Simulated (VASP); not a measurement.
**A VASP study of Sr2CaTeO6 (PBEsol): structure first, properties next**

How well does PBEsol reproduce what experiment finds for Sr2CaTeO6? The cell is relaxed first, and properties follow on it. The steps: first try, full relaxation (PBEsol), density, ELF and potential (PBEsol), bands along the symmetry lines (PBEsol), total and projected DOS (PBEsol), optical spectrum (PBEsol) and bands along the symmetry lines (TB-mBJ). The start is a cell from a database of measured crystal structures.

Method: PBEsol; plane waves and PAW (Sr_sv, Ca_sv, Te, O), in the first sound run; inputs show where later runs differ, in VASP 6.6.1.

The experiments to compare with:

“Dielectric, AC Conductivity, and DC Conductivity Behaviours of Sr2CaTeO6 Double Perovskite” (2022, pmc:9227468) reports for Sr2CaTeO6, monoclinic double perovskite, by powder XRD, Rietveld refinement (solid-state synthesis, sintered at 1000 C): lattice constant a (a, P2_1/n setting) 5.804 ± 0.002 Å; lattice constant b (b, P2_1/n setting) 5.838 ± 0.007 Å; lattice constant c (c, P2_1/n setting) 8.219 ± 0.004 Å.

### 1. The starting structure

The structure is monoclinic, space group P2_1/c (No. 14). The conventional cell has a = 5.799 Å, b = 5.838 Å, c = 10.042 Å, α = 90.00°, β = 125.08°, γ = 90.00°. Sr has 10 O at 2.54 to 3.29 Å nearest. Nearest to Ca lie 6 O at 2.27 to 2.29 Å. Nearest to Te lie 6 O at 1.92 to 1.93 Å. Nearest to O lie 1 Te at 1.93 Å and 1 Ca at 2.29 Å and 3 Sr at 2.54 to 2.89 Å. Nearest to O lie 1 Te at 1.93 Å and 1 Ca at 2.27 Å and 3 Sr at 2.57 to 2.92 Å. Nearest to O lie 1 Te at 1.92 Å and 1 Ca at 2.28 Å and 4 Sr at 2.55 to 3.29 Å. Farther neighbours and most contacts between anions are not listed.

### 2. First try

This run is made with a changed input; what comes of it follows.

The input, INCAR:

```
SYSTEM = Sr2CaTeO6
PREC = Accurate
ENCUT = 520
EDIFF = 1E-06
NELM = 81
ISMEAR = 0
SIGMA = 0.05
LREAL = .FALSE.
ALGO = Normal
GGA = PS
NBANDS = 92
LORBIT = 11
LWAVE = .FALSE.
LCHARG = .FALSE.
KPAR = 4
NCORE = 2
IBRION = 2
NSW = 30
ISIF = 3
EDIFFG = -0.01
LDAU = .TRUE.
LDAUTYPE = 2
LDAUL = 2 2 2 2 2
LDAUU = 4
```

The input, POSCAR:

```
Sr2CaTeO6
1.0
    5.7991900000      0.0000000000      0.0000000000
    0.0000000000      5.8375600000      0.0000000000
   -5.7712944246      0.0000000000      8.2174426519
Sr Ca Te O
4 2 2 12
Direct
    0.2584600000      0.4683800000      0.7514200000
    0.7415400000      0.9683800000      0.7485800000
    0.7415400000      0.5316200000      0.2485800000
    0.2584600000      0.0316200000      0.2514200000
    0.0000000000      0.5000000000      0.0000000000
    0.0000000000      0.0000000000      0.5000000000
    0.5000000000      0.0000000000      0.0000000000
    0.5000000000      0.5000000000      0.5000000000
    0.3518800000      0.2665600000      0.0410300000
    0.6481200000      0.7665600000      0.4589700000
    0.6481200000      0.7334400000      0.9589700000
    0.3518800000      0.2334400000      0.5410300000
    0.2725800000      0.8058600000      0.0364100000
    0.7274200000      0.3058600000      0.4635900000
    0.7274200000      0.1941400000      0.9635900000
    0.2725800000      0.6941400000      0.5364100000
    0.2008600000      0.0194700000      0.7722700000
    0.7991400000      0.5194700000      0.7277300000
    0.7991400000      0.9805300000      0.2277300000
    0.2008600000      0.4805300000      0.2722700000
```

The input, KPOINTS:

```
Automatic mesh
0
Gamma
4 4 3
0 0 0
```

Potentials, in the order of the species: Sr_sv, Ca_sv, Te and O (PBE family, release 64).

Command:

```
> mpirun -np 8 vasp_std
```

Output:

```text
[banner, memory and clock lines left out]
running    8 mpi-ranks, on    1 nodes
[...]
|                                                                             |
|               ----> ADVICE to this user running VASP <----                  |
|                                                                             |
|     You have a (more or less) 'large supercell' and for larger cells it     |
|     might be more efficient to use real-space projection operators.         |
|     Therefore, try LREAL= Auto in the INCAR file.                           |
|     Mind: For very accurate calculation, you might also keep the            |
|     reciprocal projection scheme (i.e. LREAL=.FALSE.).                      |
|                                                                             |

|                                                                             |
|               ----> ADVICE to this user running VASP <----                  |
|                                                                             |
|     You enforced a specific xc type in the INCAR file but a different       |
|     [... a line on the potential file left out ...]
|     I HOPE YOU KNOW WHAT YOU ARE DOING!                                     |
|                                                                             |

|                                                                             |
|     EEEEEEE  RRRRRR   RRRRRR   OOOOOOO  RRRRRR      ###     ###     ###     |
|     E        R     R  R     R  O     O  R     R     ###     ###     ###     |
|     E        R     R  R     R  O     O  R     R     ###     ###     ###     |
|     EEEEE    RRRRRR   RRRRRR   O     O  RRRRRR       #       #       #      |
|     E        R   R    R   R    O     O  R   R                               |
|     E        R    R   R    R   O     O  R    R      ###     ###     ###     |
|     EEEEEEE  R     R  R     R  OOOOOOO  R     R     ###     ###     ###     |
|                                                                             |
|     Error reading item LDAUU from file INCAR.                               |
|     Error code was IERR= 5 ... .                                            |
|                                                                             |
|       ---->  I REFUSE TO CONTINUE WITH THIS SICK JOB ... BYE!!! <----       |
|                                                                             |

1
1
1
1
1
1
1
1
```

Elapsed: 6.8 s, on 8 MPI ranks of Intel Xeon Platinum 8259CL at 2.50GHz (Skylake/Cascade Lake), shared host.

The logs omit lines about the potential files and the build; timing stands in the text.

The input was rejected at the start.

VASP's message: “Error reading item LDAUU from file INCAR. Error code was IERR= 5 ... .”. No number of this run is used.

The fault in the input: wrong count of Hubbard values (LDAU = true, LDAUTYPE = 2, LDAUL = "2 2 2 2 2" and LDAUU = "4"). LDAUL, LDAUU and LDAUJ need one entry a species.

### 3. Full relaxation (PBEsol)

This step: PBEsol; plane waves and PAW (Sr_sv, Ca_sv, Te, O) (VASP 6.6.1).

The start need not lie at this functional's minimum. ISIF = 3 frees volume, shape and positions, and EDIFFG sets the threshold on forces and stress at which the search stops.

INCAR, as its differences from that of step 2:

```diff
@@ -4,3 +4,3 @@
 EDIFF = 1E-06
-NELM = 81
+NELM = 100
 ISMEAR = 0
@@ -17,8 +17,4 @@
 IBRION = 2
-NSW = 30
+NSW = 60
 ISIF = 3
 EDIFFG = -0.01
-LDAU = .TRUE.
-LDAUTYPE = 2
-LDAUL = 2 2 2 2 2
-LDAUU = 4
```

POSCAR is that of step 2.

KPOINTS is that of step 2.

Command:

```
> mpirun -np 8 vasp_std
```

Output:

```text
[banner, memory and clock lines left out]
running    8 mpi-ranks, on    1 nodes
 distrk:  each k-point on    2 cores,    4 groups
 distr:  one band on    2 cores,    1 groups

 POSCAR found type information on POSCAR SrCaTeO
 POSCAR found :  4 types and      20 ions
|                                                                             |
|               ----> ADVICE to this user running VASP <----                  |
|                                                                             |
|     You have a (more or less) 'large supercell' and for larger cells it     |
|     might be more efficient to use real-space projection operators.         |
|     Therefore, try LREAL= Auto in the INCAR file.                           |
|     Mind: For very accurate calculation, you might also keep the            |
|     reciprocal projection scheme (i.e. LREAL=.FALSE.).                      |
|                                                                             |

|                                                                             |
|               ----> ADVICE to this user running VASP <----                  |
|                                                                             |
|     You enforced a specific xc type in the INCAR file but a different       |
|     [... a line on the potential file left out ...]
|     I HOPE YOU KNOW WHAT YOU ARE DOING!                                     |
|                                                                             |

 LDA part: xc-table for (Slater+PW92), standard interpolation
 POSCAR, INCAR and KPOINTS ok, starting setup
 FFT: planning ... GRIDC
 FFT: planning ... GRID_SOFT
 FFT: planning ... GRID
 WAVECAR not read
 entering main loop
       N       E                     dE             d eps       ncg     rms          rms(c)
DAV:   1     0.119039958292E+04    0.11904E+04   -0.74713E+04  3864   0.153E+03
DAV:   2    -0.442688661432E+02   -0.12347E+04   -0.11898E+04  4764   0.391E+02
DAV:   3    -0.144752999246E+03   -0.10048E+03   -0.99742E+02  5016   0.112E+02
DAV:   4    -0.148987436757E+03   -0.42344E+01   -0.42223E+01  6016   0.199E+01
DAV:   5    -0.149194103326E+03   -0.20667E+00   -0.20660E+00  5456   0.339E+00    0.453E+01
DAV:   6    -0.130542719842E+03    0.18651E+02   -0.88033E+01  4448   0.280E+01    0.343E+01
DAV:   7    -0.130572728134E+03   -0.30008E-01   -0.70654E+00  4952   0.882E+00    0.163E+01
DAV:   8    -0.130464482469E+03    0.10825E+00   -0.59743E-01  4792   0.303E+00    0.383E+00
DAV:   9    -0.130456050738E+03    0.84317E-02   -0.11818E-01  4968   0.121E+00    0.115E+00
DAV:  10    -0.130459802196E+03   -0.37515E-02   -0.19212E-02  5552   0.446E-01    0.553E-01
DAV:  11    -0.130460449818E+03   -0.64762E-03   -0.16271E-03  5088   0.138E-01    0.198E-01
DAV:  12    -0.130460516437E+03   -0.66619E-04   -0.41613E-04  4904   0.889E-02    0.389E-02
DAV:  13    -0.130460509924E+03    0.65130E-05   -0.10982E-04  4712   0.373E-02    0.134E-02
DAV:  14    -0.130460514364E+03   -0.44393E-05   -0.11863E-05  5152   0.111E-02    0.527E-03
DAV:  15    -0.130460514078E+03    0.28616E-06   -0.12549E-06  3104   0.507E-03
   1 F= -.13046051E+03 E0= -.13046051E+03  d E =-.130461E+03
 curvature:   0.00 expect dE= 0.000E+00 dE for cont linesearch  0.000E+00
 trial: gam= 0.00000 g(F)=  0.985E-01 g(S)=  0.865E-02 ort = 0.000E+00 (trialstep = 0.100E+01)
 search vector abs. value=  0.107E+00
 bond charge predicted
       N       E                     dE             d eps       ncg     rms          rms(c)
DAV:   1    -0.130450700744E+03    0.98136E-02   -0.26806E+01  3896   0.182E+01    0.370E+00
DAV:   2    -0.130490505108E+03   -0.39804E-01   -0.68235E-01  4712   0.288E+00    0.871E-01
DAV:   3    -0.130478898725E+03    0.11606E-01   -0.24068E-02  5208   0.695E-01    0.465E-01
DAV:   4    -0.130476563479E+03    0.23352E-02   -0.10202E-02  5280   0.402E-01    0.356E-01
DAV:   5    -0.130476656821E+03   -0.93343E-04   -0.19941E-03  5640   0.133E-01    0.215E-01
DAV:   6    -0.130476703165E+03   -0.46344E-04   -0.24404E-04  6352   0.512E-02    0.549E-02
DAV:   7    -0.130476697753E+03    0.54119E-05   -0.42275E-05  5256   0.239E-02    0.151E-02
DAV:   8    -0.130476695873E+03    0.18802E-05   -0.47114E-06  4512   0.756E-03    0.925E-03
DAV:   9    -0.130476696639E+03   -0.76581E-06   -0.64592E-07  2632   0.334E-03
   2 F= -.13047670E+03 E0= -.13047670E+03  d E =-.161826E-01
[... from here on, the cycles between the ionic steps are left out ...]
   3 F= -.13049153E+03 E0= -.13049153E+03  d E =-.310197E-01
   4 F= -.13050058E+03 E0= -.13050058E+03  d E =-.905104E-02
   5 F= -.13050083E+03 E0= -.13050083E+03  d E =-.929860E-02
   6 F= -.13050630E+03 E0= -.13050630E+03  d E =-.546742E-02
   7 F= -.13051475E+03 E0= -.13051475E+03  d E =-.139176E-01
   8 F= -.13051934E+03 E0= -.13051934E+03  d E =-.459479E-02
   9 F= -.13052048E+03 E0= -.13052048E+03  d E =-.572812E-02
  10 F= -.13052227E+03 E0= -.13052227E+03  d E =-.179074E-02
  11 F= -.13052286E+03 E0= -.13052286E+03  d E =-.238082E-02
  12 F= -.13052332E+03 E0= -.13052332E+03  d E =-.284440E-02
  13 F= -.13052396E+03 E0= -.13052396E+03  d E =-.637454E-03
  14 F= -.13052399E+03 E0= -.13052399E+03  d E =-.663455E-03
  15 F= -.13052445E+03 E0= -.13052445E+03  d E =-.460510E-03
  16 F= -.13052445E+03 E0= -.13052445E+03  d E =-.460489E-03
  17 F= -.13052465E+03 E0= -.13052465E+03  d E =-.201069E-03
 trial-energy change:   -0.000201  1 .order   -0.000196   -0.000262   -0.000130
 step:   1.9550(harm=  2.2621)  dis= 0.00188  next Energy=  -130.524696 (dE=-0.249E-03)
 bond charge predicted
       N       E                     dE             d eps       ncg     rms          rms(c)
DAV:   1    -0.130524811117E+03   -0.16259E-03   -0.51515E-02  3864   0.838E-01    0.112E-01
DAV:   2    -0.130524752759E+03    0.58358E-04   -0.14780E-03  4544   0.138E-01    0.511E-02
DAV:   3    -0.130524720774E+03    0.31985E-04   -0.80268E-05  4880   0.367E-02    0.278E-02
DAV:   4    -0.130524712851E+03    0.79233E-05   -0.30739E-05  5640   0.214E-02    0.182E-02
DAV:   5    -0.130524712083E+03    0.76724E-06   -0.49370E-06  4528   0.779E-03
  18 F= -.13052471E+03 E0= -.13052471E+03  d E =-.265574E-03
 curvature:  -1.66 expect dE=-0.158E-03 dE for cont linesearch -0.702E-05
 trial: gam= 0.26388 g(F)=  0.546E-04 g(S)=  0.406E-04 ort = 0.393E-04 (trialstep = 0.130E+01)
 search vector abs. value=  0.141E-03
 reached required accuracy - stopping structural energy minimisation
```

The job ended after 28 min (8 MPI ranks; peak memory 3.9 GiB).

(Part 1 of 6 ends here.)

[Lines on the potential files, build, host, timing and source positions are cut from VASP's logs without a mark.]

[Logs are printed without paths, hosts, clocks, repeated set-up lines and the standing remarks that a program may print on its own settings, such as how far it seeks lower states.]

[Hosts, paths, dates, database ids (printed as entryN), source tags and the programs' standing remarks are cut or masked in the printed files.]

[A measured line is paired with the nearest computed mode of its activity, which favours agreement.]

[In band tables of VASP the shares of atoms and orbitals are scaled to a sum of 1 inside the atoms' spheres.]
